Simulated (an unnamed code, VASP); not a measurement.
## AlP: VASP beside the unnamed code

Aim: how closely do two programs agree when they are given the same cell, functional and k mesh? The structure shown is the end of the unnamed-code relaxation below. Other levels of theory on this material are compared in a session of their own.

Main program and level: unnamed code; plane waves, with VASP 6.6.1 beside it; PBE.

### 1. The structure

Symmetry: R3m, No. 160, trigonal system. Conventional cell: a = 4.050 Å, b = 4.050 Å, c = 9.358 Å, α = 90.00°, β = 90.00°, γ = 120.00°. Nearest to Al lie 4 P at 2.39 to 2.45 Å. Nearest to P lie 4 Al at 2.39 to 2.45 Å. Farther neighbours are not listed.

Structure file:

```cif
data_structure
_symmetry_space_group_name_H-M 'R3m:H'
_symmetry_Int_Tables_number 160
_cell_length_a 4.0499
_cell_length_b 4.0499
_cell_length_c 9.3576
_cell_angle_alpha 90.000
_cell_angle_beta 90.000
_cell_angle_gamma 120.000
_cell_volume 132.92
loop_
_atom_site_label
_atom_site_type_symbol
_atom_site_symmetry_multiplicity
_atom_site_Wyckoff_symbol
_atom_site_fract_x
_atom_site_fract_y
_atom_site_fract_z
_atom_site_occupancy
Al1 Al 3 a 0.33333 0.66667 0.66923 1
P1 P 3 a 0.33333 0.66667 0.41410 1
```

### 2. The unnamed code: relaxation, PBE

The unnamed code runs on its PAW soft_1 files.

This run makes the geometry at which the two programs are then compared.

Input file input.yaml:

```yaml
crystal:
  lattice:
    - [-0.1001418693, 2.7635798096, 2.7635798096]
    - [2.7635798096, -0.1001418693, 2.7635798096]
    - [2.7635798096, 2.7635798096, -0.1001418693]
  atoms:
    - { symbol: Al, position: [0.0019893689, 0.0019893689, 0.0019893689] }
    - { symbol: P, position: [0.7480106311, 0.7480106311, 0.7480106311] }
  conventional_axes: [[-1, 1, 0], [0, -1, 1], [1, 1, 1]]
kpoints:
  mp_grid: { grid: [12, 12, 12] }
hamiltonian:
  xc: pbe
  pseudopotentials: { kind: paw, paw: { folder: soft_1 } }
scf:
  occupations: { method: fixed }
output:
  forces: true
  stress: true
  eigenvalues: true
relax:
  adjacent_minimum: "off"
  f_tol: 0.001
  max_steps: 60
  cell: { stress_tol: 0.01, fix: [a, b, gamma] }
```

Launch:

```sh
$ dft run input.yaml --threads 4 --pin off --max-ram 10240MiB --backend cpu --events-out ev --progress --plain --runs-dir out
```

Numbers of over 12 decimals in the logs are rounded to 6 here.

What it wrote:

```text
Engine: dft, aarch64-unknown-linux-gnu
Pseudopotentials: kind: paw
Pseudopotential: Al, paw, valence charge 3, recommended cutoff 420 eV (normal), soft_1/Al.paw
Pseudopotential: P, paw, valence charge 5, recommended cutoff 420 eV (normal), soft_1/P.paw
Functional definition: PBE
  parameter kappa = 0.804
  parameter beta = 0.066725
  exchange = pbe_x(kappa = kappa, mu = beta*pi^2/3)
  correlation = pbe_c(beta = beta)
Crystal: 2 atoms, lattice volume = 44.506 Å³
Basis set: ecut = 420 eV, 887 PW (Γ), exchange–correlation on 54×54×54 points (8 copies of the dense FFT grid, shifted against one another)
Bands: 8, of which v1, the nominal top of the filled ones, is band 4 counted from 1 (3 counted from 0)
Symmetry: 6 space group operations
Space group: R3m (ITA 160), of the structure as read, at distance tolerance 3.5e-5 Å
k-points: 189 of 1728 (time reversal used)
Non-local potential: Al, projectors of the file, l = 0: 2, l = 1: 2, l = 2: 1
Non-local potential: P, projectors of the file, l = 0: 2, l = 1: 2, l = 2: 1
PAW form: soft (Blöchl's): semilocal exchange-correlation on the pseudo side does not see the compensation charge
PAW one-centre angular grid: Al, 110 points (default); XC on 64 Gauss nodes
PAW one-centre angular grid: P, 110 points (default); XC on 64 Gauss nodes
Initial density: superposition of atomic densities (chi_scale 0.1, normalization cell, long waves kept (reshape's long-wave potential 0.00 eV rms))
Initial wavefunctions: pseudopotential atomic-orbital guess
Functional: x = pbe(κ = 0.804, μ = 0.219515), c = pbe(β = 0.066725)
SCF iter   1: F=—  HF=-1294.620539 eV  |F-HF|=—  |Δ(HF+E_count)|=         —  Δρ=4.07e-2  dr2=1.01e0  ethr=3.10e-3  ⟨swp⟩=5.3  Hψ=11213  notcnv=0  defer=360
preconditioner: auto → none  [insulator: Δε(μ)=2.088 eV  Ē_g=9.772 eV  n_scr=8 (ndim 8)  ℏωp=15.7 eV  f_vac=0.000  ε∞_Penn≈3.6]
SCF iter   2: F=—  HF=-1294.387282 eV  |F-HF|=—  |Δ(HF+E_count)|=   2.33e-1  Δρ=1.78e-2  dr2=1.02e-1  ethr=3.10e-3  ⟨swp⟩=3.3  Hψ=4293  notcnv=0  defer=351
SCF iter   3: F=—  HF=-1294.375118 eV  |F-HF|=—  |Δ(HF+E_count)|=   1.22e-2  Δρ=6.67e-3  dr2=1.63e-2  ethr=1.28e-3  ⟨swp⟩=1.9  Hψ=1789  notcnv=0  defer=357
SCF iter   4: F=—  HF=-1294.373943 eV  |F-HF|=—  |Δ(HF+E_count)|=   1.18e-3  Δρ=4.27e-4  dr2=7.08e-5  ethr=2.04e-4  ⟨swp⟩=2.9  Hψ=2305  notcnv=0  defer=372
SCF iter   5: F=—  HF=-1294.374020 eV  |F-HF|=—  |Δ(HF+E_count)|=   7.72e-5  Δρ=1.12e-4  dr2=3.46e-6  ethr=8.85e-7  ⟨swp⟩=2.2  Hψ=2479  notcnv=0  defer=364
SCF iter   6: F=—  HF=-1294.374023 eV  |F-HF|=—  |Δ(HF+E_count)|=   2.78e-6  Δρ=2.45e-5  dr2=1.73e-7  ethr=4.33e-8  ⟨swp⟩=2.8  Hψ=2334  notcnv=0  defer=369
SCF iter   7: F=-1294.374023 eV  HF=-1294.374023 eV  |F-HF|=1.02e-9  |Δ(HF+E_count)|=   1.77e-7  Δρ=2.56e-6  dr2=3.62e-9  ethr=1.25e-9  ⟨swp⟩=8.9  Hψ=12054  notcnv=0
SCF 1 converged in 7 iterations: F = -1294.374023 eV  dr2 = 3.62e-9
  greatest PAW one-centre occupation: 0.773 electrons in one spin orbital (limit 2), on the P atom at site 1 (counted from 0), in its partial waves of l = 0
relax step   1: F+E_penalty+E_count = -1294.37402300 eV  Δ(F+E_penalty+E_count) = +0.000e0 eV  max|allowed force component| = 3.114e-2 eV/Å  Δτ_max = 0.0000 Å  P = -4.551 GPa  Ω = 44.506 Å³  fix = [a, b, gamma]  reactions: a -6.617, b -6.617 GPa  (7 SCF iters, dr2 threshold 1.00e-7 eV, accepted)
[...]
relax step   2: F+E_penalty+E_count = -1294.37458754 eV  Δ(F+E_penalty+E_count) = -5.645e-4 eV  max|allowed force component| = 1.041e-4 eV/Å  Δτ_max = 0.0056 Å  P = -4.271 GPa  Ω = 44.287 Å³  energy of the carried Pulay correction = +1.714e-5 eV  fix = [a, b, gamma]  reactions: a -6.438, b -6.438 GPa  (4 SCF iters, dr2 threshold 2.00e-7 eV, accepted)
[...]
relax step   3: F+E_penalty+E_count = -1294.37458972 eV  Δ(F+E_penalty+E_count) = -2.185e-6 eV  max|allowed force component| = 9.060e-4 eV/Å  Δτ_max = 0.0003 Å  P = -4.295 GPa  Ω = 44.304 Å³  energy of the carried Pulay correction = +1.576e-5 eV  fix = [a, b, gamma]  reactions: a -6.449, b -6.449 GPa  (3 SCF iters, dr2 threshold 9.47e-9 eV, accepted)
[...]
relax step   4: F+E_penalty+E_count = -1294.37458974 eV  Δ(F+E_penalty+E_count) = -2.407e-8 eV  max|allowed force component| = 2.893e-5 eV/Å  Δτ_max = 0.0001 Å  P = -4.299 GPa  Ω = 44.306 Å³  energy of the carried Pulay correction = +1.561e-5 eV  fix = [a, b, gamma]  reactions: a -6.449, b -6.449 GPa  (4 SCF iters, dr2 threshold 3.78e-10 eV, accepted)
[...]
relax step   5: F+E_penalty+E_count = -1294.37457548 eV  Δ(F+E_penalty+E_count) = +1.427e-5 eV  max|allowed force component| = 2.992e-5 eV/Å  Δτ_max = 0.0000 Å  P = -4.300 GPa  Ω = 44.306 Å³  fix = [a, b, gamma]  reactions: a -6.449, b -6.449 GPa  stress off target by 1.26e-3 GPa on what of the cell is left free  SCF on the basis re-selected at this cell (its energy is not comparable with the rows above)  (6 SCF iters)
basis re-selected at this cell: Δ(F+E_penalty+E_count) = +1.427e-5 eV, ΔP = -0.001 GPa vs the last step (what re-selecting the basis moved, of the pressure what is left beyond the Pulay correction that the steps carried, after the strain that the cell walked since its last selection, with what the two solves' SCF thresholds leave and, on support functions, any second-order correction that the steps lacked; it is no m [...]
SCF converged after 6 iterations
Free energy (F): -1294.374575 eV
Harris-Foulkes:  -1294.374575 eV  (|F-HF|=2.27e-13)
Internal energy: -1294.374575 eV  (E = F + TS)
E sigma→0 (E₀):  -1294.374575 eV
Fermi energy:    4.489838 eV
--- Per-component energies (eV) ---
  E_band       = 0.093123
  E_kinetic    = 89.576483
  E_local      = -84.683694  (includes V_loc(G=0)·N_el)
  E_nonlocal   = 41.982259
  E_hartree    = 26.695690
  E_xc         = -109.792760
  E_vxc        = -89.093333  (∫ρ·V_xc dr)
  E_paw        = -1027.492410  (= ΣΔE_a)
  E_vpaw       = -11.079971  (= ΣTr[D̂ρ^β])
  E_aug_tail   = -0.000002  (compensation charges beyond the density's cutoff)
  E_ewald      = -230.660141
  E_smearing   = -0.000000  (= −TS)
  E_closure    = -0.000000  (closes the sum)
  Σ components = -1294.374575   (vs F -1294.374575, Δ=0.00e0)
--- Forces (eV/Å), atoms counted from 1 ---
  atom   1  Al    -0.00002994    -0.00002994    -0.00002994
  atom   2  P      0.00002989     0.00002989     0.00002989
  max |Σ_I F_I| component: 5.48e-8 eV/Å
--- Stress (GPa, compression-positive) ---
       -4.299870       2.149303       2.149303
        2.149303      -4.299870       2.149303
        2.149303       2.149303      -4.299870
  P = ⅓ Tr σ = -4.2999 GPa (-42.999 kbar)
--- Band table (eV; the first three rows and the last of 189) ---
  k-point 0: bands = ["-6.7821", "4.1375", "4.1375", "4.4898", "6.7083", "8.4823", "8.4823", "9.2937"]
  k-point 1: bands = ["-6.7146", "3.5229", "4.0843", "4.3941", "7.1524", "8.6047", "8.6227", "9.3633"]
  k-point 2: bands = ["-6.5175", "2.3448", "3.9526", "4.2236", "7.4550", "8.8879", "9.1802", "9.7008"]
  k-point 188: bands = ["-5.1159", "-0.7929", "3.3030", "3.3030", "6.2828", "8.7616", "8.7616", "11.9947"]
--- Relaxed structure (4 steps of the walk, 4 accepted, 1 SCFs on fresh bases) ---
  F+E_penalty+E_count = -1294.37457548 eV   max|allowed force component| = 2.992e-5 eV/Å   (the final SCF, on the basis selected at the relaxed cell)
  cell:  # Å, volume = 44.3063 Å³
    - [-0.108276, 2.755446, 2.755446]
    - [2.755446, -0.108276, 2.755446]
    - [2.755446, 2.755446, -0.108276]
  atoms:
    - { symbol: Al, position: [0.00256368, 0.00256368, 0.00256368] }
    - { symbol: P, position: [0.747436, 0.747436, 0.747436] }
```

The job ended after 11 s (4 threads of Arm Neoverse V1, shared host; peak memory 0.42 GiB).

### 3. VASP: single point, PBE

The same cell, functional and mesh now go to VASP, with its own data sets.

Lines of VASP's logs that name or quote its potential files are left out.

Input file INCAR:

```
SYSTEM = AlP
PREC = Accurate
ENCUT = 500
EDIFF = 1E-06
NELM = 120
ISMEAR = 0
SIGMA = 0.01
LREAL = .FALSE.
ALGO = Normal
GGA = PE
NBANDS = 10
LORBIT = 11
LWAVE = .FALSE.
LCHARG = .FALSE.
ISIF = 2
LASPH = .TRUE.
GGA_COMPAT = .FALSE.
EFERMI = MIDGAP
KPAR = 2
```

Input file POSCAR:

```
AlP
1.0
   -0.1082755780      2.7554461009      2.7554461009
    2.7554461009     -0.1082755780      2.7554461009
    2.7554461009      2.7554461009     -0.1082755780
Al P
1 1
Direct
    0.0025636774      0.0025636774      0.0025636774
    0.7474363226      0.7474363226      0.7474363226
```

Input file KPOINTS:

```
Automatic mesh
0
Gamma
12 12 12
0 0 0
```

Potentials, in the order of the species: Al and P (PBE family, release 64).

Launch:

```sh
$ mpirun -np 2 vasp_std
```

What it wrote:

```text
[banner, memory and clock lines left out]
running    2 mpi-ranks, on    1 nodes
 distrk:  each k-point on    1 cores,    2 groups
 distr:  one band on    1 cores,    1 groups

 POSCAR found type information on POSCAR AlP
 POSCAR found :  2 types and       2 ions
 LDA part: xc-table for (Slater+PW92), standard interpolation
 POSCAR, INCAR and KPOINTS ok, starting setup
 FFT: planning ... GRIDC
 FFT: planning ... GRID_SOFT
 FFT: planning ... GRID
 WAVECAR not read
 entering main loop
       N       E                     dE             d eps       ncg     rms          rms(c)
DAV:   1     0.111582704460E+02    0.11158E+02   -0.29707E+03  3820   0.579E+02
DAV:   2    -0.974907526342E+01   -0.20907E+02   -0.19883E+02  4970   0.887E+01
DAV:   3    -0.106323396187E+02   -0.88326E+00   -0.88170E+00  4824   0.184E+01
DAV:   4    -0.106397592415E+02   -0.74196E-02   -0.74188E-02  4690   0.197E+00
DAV:   5    -0.106398769828E+02   -0.11774E-03   -0.11774E-03  4632   0.228E-01    0.418E+00
DAV:   6    -0.103397954506E+02    0.30008E+00   -0.70269E-01  4156   0.323E+00    0.259E+00
DAV:   7    -0.103048488070E+02    0.34947E-01   -0.20577E-01  4624   0.195E+00    0.135E+00
DAV:   8    -0.103053620722E+02   -0.51327E-03   -0.16002E-02  4238   0.650E-01    0.248E-01
DAV:   9    -0.103052645127E+02    0.97560E-04   -0.91214E-04  4218   0.171E-01    0.110E-01
DAV:  10    -0.103054567216E+02   -0.19221E-03   -0.31320E-04  4220   0.987E-02    0.149E-02
DAV:  11    -0.103054656700E+02   -0.89484E-05   -0.32546E-05  4988   0.287E-02    0.108E-02
DAV:  12    -0.103054677050E+02   -0.20350E-05   -0.34494E-06  4158   0.113E-02    0.460E-03
DAV:  13    -0.103054678580E+02   -0.15293E-06   -0.57252E-07  2560   0.415E-03
   1 F= -.10305468E+02 E0= -.10305468E+02  d E =0.000000E+00
```

From OUTCAR (step 3):

```text
ion  position               nearest neighbor table
   1  0.003  0.003  0.003-   2 2.39   2 2.45   2 2.45   2 2.45
   2  0.747  0.747  0.747-   1 2.39   1 2.45   1 2.45   1 2.45

  LATTYP: Found a trigonal (rhomboedric) cell.
 ALAT       =     3.8982932202
 COS(alpha) =     0.4603494684

 Subroutine GETGRP returns: Found  6 space group operations
 (whereof  6 operations were pure point group operations)

The static configuration has the point symmetry C_3v.

 Found    189 irreducible k-points:

   k-points           NKPTS =    189   k-points in BZ     NKDIM =    189   number of bands    NBANDS=     10

   dimension x,y,z NGX =    28 NGY =   28 NGZ =   28
   dimension x,y,z NGXF=    56 NGYF=   56 NGZF=   56

   ENCUT  =  500.0 eV  36.75 Ry    6.06 a.u.   7.11  7.11  7.11*2*pi/ulx,y,z

   NELECT =       8.0000    total number of electrons

 k-points in reciprocal lattice and weights: Automatic mesh
   0.00000000  0.00000000  0.00000000       0.001
   0.08333333  0.00000000 -0.00000000       0.003
   0.16666667  0.00000000 -0.00000000       0.003
   0.25000000 -0.00000000 -0.00000000       0.003
   0.33333333  0.00000000  0.00000000       0.003
   0.41666667  0.00000000 -0.00000000       0.003
   0.50000000 -0.00000000 -0.00000000       0.002
   0.08333333  0.08333333  0.00000000       0.003
   0.16666667  0.08333333  0.00000000       0.007
[...]
-0.41666667  0.50000000  0.41666667       0.003
   0.50000000  0.50000000  0.50000000       0.001

 average (electrostatic) potential at core
       1 -75.9909       2 -83.3829

 E-fermi :   4.7790

 k-point     1 :       0.0000    0.0000    0.0000
  band No.  band energies     occupation
      1      -7.2040      2.00000
      2       3.7218      2.00000
      3       3.7218      2.00000
      4       4.0750      2.00000
      5       6.2890      0.00000
      6       8.0651      0.00000
      7       8.0651      0.00000
      8       8.8771      0.00000
      9      12.5914      0.00000
    ...

 k-point     2 :       0.0833    0.0000   -0.0000
  band No.  band energies     occupation
      1      -7.1364      2.00000
      2       3.1061      2.00000
      3       3.6684      2.00000
      4       3.9791      2.00000
      5       6.7334      0.00000
      6       8.1882      0.00000
      7       8.2063      0.00000
      8       8.9470      0.00000
      9      12.3097      0.00000
    ...

 k-point     3 :       0.1667    0.0000   -0.0000
  band No.  band energies     occupation
      1      -6.9391      2.00000
      2       1.9268      2.00000
      3       3.5361      2.00000
      4       3.8080      2.00000
      5       7.0359      0.00000
      6       8.4730      0.00000
      7       8.7641      0.00000
      8       9.2861      0.00000
      9      11.8929      0.00000
    ...

  Total       -1.2063412     -1.2063412     -1.2063412      0.5957119      0.5957119      0.5957119
  in kB      -43.6229441    -43.6229441    -43.6229441     21.5417540     21.5417540     21.5417540
  external PRESSURE =     -43.6229441 kB  Pullay stress =       0.0000000 kB

  energy-cutoff  :      500.00
  volume of cell :       44.31
      direct lattice vectors                 reciprocal lattice vectors
    -0.108275578  2.755446101  2.755446101    -0.171098799  0.178097147  0.178097147
     2.755446101 -0.108275578  2.755446101     0.178097147 -0.171098799  0.178097147
     2.755446101  2.755446101 -0.108275578     0.178097147  0.178097147 -0.171098799

 POSITION                                       TOTAL-FORCE (eV/Angst)
 -----------------------------------------------------------------------------------
      0.01385      0.01385      0.01385        -0.000680     -0.000680     -0.000680
      4.03811      4.03811      4.03811         0.000680      0.000680      0.000680
 -----------------------------------------------------------------------------------
    total drift:                                0.000007      0.000007      0.000007

  FREE ENERGIE OF THE ION-ELECTRON SYSTEM (eV)
  ---------------------------------------------------
  free  energy   TOTEN  =       -10.3054678580 eV

  energy  without entropy=      -10.3054678580  energy(sigma->0) =      -10.30546786

 total charge
# of ion       s       p       d       tot
------------------------------------------
    1        0.392   0.350   0.000   0.742
    2        1.012   1.539   0.000   2.552
--------------------------------------------------
tot          1.405   1.889   0.000   3.294

[... 3 further parts left out ...]
```

The run ends at a pressure of -4.36 GPa, with forces up to 0.0012 eV/Å.

### 4. Comparison

Known differences besides the potentials themselves: fixed occupations in the unnamed code, narrow Gaussian smearing in VASP; the cutoff is 420 eV in the unnamed code and 500 eV in VASP; the unnamed code's pressure holds a Pulay correction, VASP's none. Total energies have different zeros and are not compared.

Both answers:

```csv
quantity,unnamed code,VASP,difference
pressure (GPa),-4.30,-4.36,+0.06
gap on the k mesh (eV),1.411,1.408,+0.003
```

A gap on the mesh is an upper bound, since the band edges may lie between its points.

### 5. Outcome

```json
{
 "difference in gap on the k mesh (single point, PBE)": "0.0028 eV"
}
```

What this shows: The difference in gap on the k mesh is 0.0028 eV (single point, PBE), within the 0.08 eV picked in this series as the mark of a large difference. 3 further pairs of this series are not shown here. Such differences can come from data sets, numerical settings and the points named under the comparisons, not from the functional's error against experiment.

[Lines on the potential files, build, host, timing and source positions are cut from VASP's logs without a mark.]

[Logs are printed without paths, hosts, clocks, repeated set-up lines and the standing remarks that a program may print on its own settings, such as how far it seeks lower states.]

[Hosts, paths, dates, database ids (printed as entryN), source tags and the programs' standing remarks are cut or masked in the printed files.]

[VASP runs that did not converge can be left out without a line of their own.]
